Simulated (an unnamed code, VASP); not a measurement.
## Ca3V8O24 (V_Ca hop (3.6 A)) in two plane-wave programs

One calculation is typed for both programs; each brings its own data sets. How far apart do they land? The cell is taken from a series of runs on this material, whose earlier steps may have relaxed, scaled, displaced or heated it; both programs get it as it stands.

Program: the unnamed code. Level of theory: plane waves, with VASP 6.6.1 beside it; HSE06. Results are calculated unless marked as measured.

## (1) Set-up

The cell holds 35 atoms: 3 Ca, 8 V and 24 O. Cell: a = 8.027 Å, b = 11.336 Å, c = 11.018 Å, α = 42.1°, β = 91.6°, γ = 66.9°. It derives from CaV2O6 (CaV2O6 (C2/m)). Nearest the centre at fractional (0.750, 0.250, 0.750): O31 at 1.68 Å, O23 at 1.69 Å, Ca1 at 1.81 Å, O33 at 2.94 Å, O26 at 2.94 Å, O34 at 3.01 Å, O25 at 3.01 Å, V11 at 3.27 Å. The cell carries charge −2.

## (2) VASP: single point, HSE06

A single point takes one fixed geometry, so differences don't come from the geometry; what else differs is listed under the comparison.

Lines of VASP's logs that name or quote its potential files are left out.

The run reads the wave functions of an earlier VASP run, which isn't shown here.

INCAR

```
SYSTEM = Ca3V8O24
PREC = Accurate
ENCUT = 520
EDIFF = 1E-06
NELM = 100
ISMEAR = 0
SIGMA = 0.01
LREAL = Auto
ALGO = Normal
LHFCALC = .TRUE.
AEXX = 0.25
GGA = PE
HFSCREEN = 0.208
LASPH = .TRUE.
NELECT = 280
NBANDS = 164
PRECFOCK = Fast
LORBIT = 11
LWAVE = .FALSE.
LCHARG = .FALSE.
ISIF = 2
```

POSCAR

```
Ca3V8O24
1.0
   -1.6434437254      3.6165548363      6.9751947105
    8.7619534096      0.0000000000      7.1928536566
   10.4053971350      3.6165548363      0.2176589462
Ca V O
3 8 24
Direct
    0.9998414952      0.9996378105      0.9998749955
    0.9999220634      0.9995217684      0.5000508541
    0.5000082380      0.4995289417      0.9999658033
    0.2169862713      0.4493049486      0.2819397873
    0.2162834207      0.4646556787      0.7837139477
    0.7174766501      0.9617115171      0.2825089833
    0.7179405578      0.9483111501      0.7828956509
    0.2819772651      0.0507273714      0.2170423116
    0.2824025809      0.0373991809      0.7174382751
    0.7836437661      0.5344034223      0.2162567210
    0.7829225258      0.5498351800      0.7180647692
    0.4290275307      0.1839320451      0.0768423311
    0.4247738990      0.1762605779      0.5751147837
    0.9284020309      0.6560989104      0.0714759853
    0.9231921085      0.6897868990      0.5709286655
    0.0768019912      0.3091947585      0.4289707657
    0.0714835728      0.3430523326      0.9284976710
    0.5751193870      0.8228547824      0.4248948154
    0.5708375056      0.8151778377      0.9231731850
    0.2205002056      0.6300190329      0.2226684562
    0.2559587876      0.6250396939      0.7440208868
    0.7554225130      0.1207291074      0.2445660522
    0.7772878072      0.0733517405      0.7791911743
    0.3320519360      0.4067368135      0.1850365835
    0.3126281187      0.4188645925      0.6874875074
    0.8197259653      0.9226696808      0.1801223319
    0.8147512212      0.9237794418      0.6678764392
    0.2228169844      0.9257986809      0.2204308721
    0.2444954086      0.8782965221      0.7554929458
    0.7439497316      0.3740230520      0.2559536568
    0.7792707643      0.3691129698      0.7774465719
    0.1849840797      0.0750552737      0.3321287493
    0.1799696500      0.0766883463      0.8195945607
    0.6875221254      0.5799502491      0.3127187756
    0.6679099675      0.5925702630      0.8148839949
```

KPOINTS

```
Automatic mesh
0
Gamma
1 1 1
0 0 0
```

The projector-augmented-wave data sets are Ca_sv, V_sv and O (PBE family, release 64).

Command:

```sh
export OMP_NUM_THREADS=3
mpirun -np 1 vasp_gam
```

Numbers of over 12 decimals in the logs are rounded to 6 here.

Output:

```text
[banner, memory and clock lines left out]
running    1 mpi-ranks, on    1 nodes
[...]
Offloading initialized ...    1 GPUs detected
[...]
LDA part: xc-table for (Slater+PW92), standard interpolation
 found WAVECAR, reading the header
 POSCAR, INCAR and KPOINTS ok, starting setup
[...]
reading WAVECAR
 the WAVECAR file was read successfully
 initial charge from wavefunction
 entering main loop
       N       E                     dE             d eps       ncg     rms          rms(c)
DAV:   1    -0.350308451613E+03   -0.35031E+03   -0.16267E+01   352   0.163E+01    0.175E+01
DAV:   2    -0.348824024677E+03    0.14844E+01   -0.85533E+00   364   0.166E+01    0.370E+00
DAV:   3    -0.348965909625E+03   -0.14188E+00   -0.55174E-01   372   0.442E+00    0.162E+00
DAV:   4    -0.348996202405E+03   -0.30293E-01   -0.31513E-01   376   0.215E+00    0.224E+00
[...]
DAV:  12    -0.348976010168E+03    0.10732E-07   -0.10464E-05   380   0.154E-02    0.908E-03
DAV:  13    -0.348976012274E+03   -0.21060E-05   -0.73404E-06   316   0.887E-03    0.744E-03
DAV:  14    -0.348976012672E+03   -0.39833E-06   -0.12575E-06   228   0.649E-03
   1 F= -.34897601E+03 E0= -.34897601E+03  d E =-.347810E-22
```

From OUTCAR (step 2):

```text
  Total        7.0119373      7.8268455     10.6499283      0.0482646      0.0407219     -1.7193284
  in kB       21.2947913     23.7696139     32.3431301      0.1465763      0.1236696     -5.2214871
  external PRESSURE =      25.8025118 kB  Pullay stress =       0.0000000 kB

 POSITION                                       TOTAL-FORCE (eV/Angst)
 -----------------------------------------------------------------------------------
     17.51969      7.23208     14.38197         0.000044     -0.000480      0.000684
     12.31768      5.42473     14.27291         0.000212      0.000047     -0.000348
     13.96016      5.42474      7.29834         0.001179     -0.000919     -0.000962
      6.51388      1.80439      4.80667        -0.162318     -0.030854      0.612372
     11.87070      3.61655      5.02140        -0.373964     -0.000752      0.451658
     10.18696      3.61650     11.98348        -0.315095     -0.004107      0.446504
     15.27550      5.42786     11.99924        -0.163746      0.028930      0.616017
      2.23947      1.80473      2.37896         0.156178     -0.033708     -0.615022
      7.32881      3.61598      2.39498         0.321789      0.005872     -0.441406
      5.64478      3.61619      9.35702         0.373062     -0.000819     -0.456673
     11.00269      5.42840      9.57221         0.156244      0.033300     -0.615570
      1.70610      1.82951      4.33227         0.015857      0.044157     -0.058509
      6.83059      3.61615      4.35588         0.000857     -0.002365     -0.108239
      4.96667      3.61611     11.21057         0.042981      0.002914     -0.101981
[...]
-----------------------------------------------------------------------------------
    total drift:                               -0.012849      0.008151      0.005371

  FREE ENERGIE OF THE ION-ELECTRON SYSTEM (eV)
  ---------------------------------------------------
  free  energy   TOTEN  =      -348.9760126721 eV

  energy  without entropy=     -348.9760126721  energy(sigma->0) =     -348.97601267

[... 3 further parts left out ...]
[key lines of the parts left out:]
E-fermi :  -1.1309
```

This run has no spin polarisation, so a moment on V, if there is one, isn't seen.

(Part 1 of 2 ends here.)

[Lines on the potential files, build, host, timing and source positions are cut from VASP's logs without a mark.]

[Logs are printed without paths, hosts, clocks, repeated set-up lines and the standing remarks that a program may print on its own settings, such as how far it seeks lower states.]

[Hosts, paths, dates, database ids (printed as entryN), source tags and the programs' standing remarks are cut or masked in the printed files.]

[VASP runs that did not converge can be left out without a line of their own.]
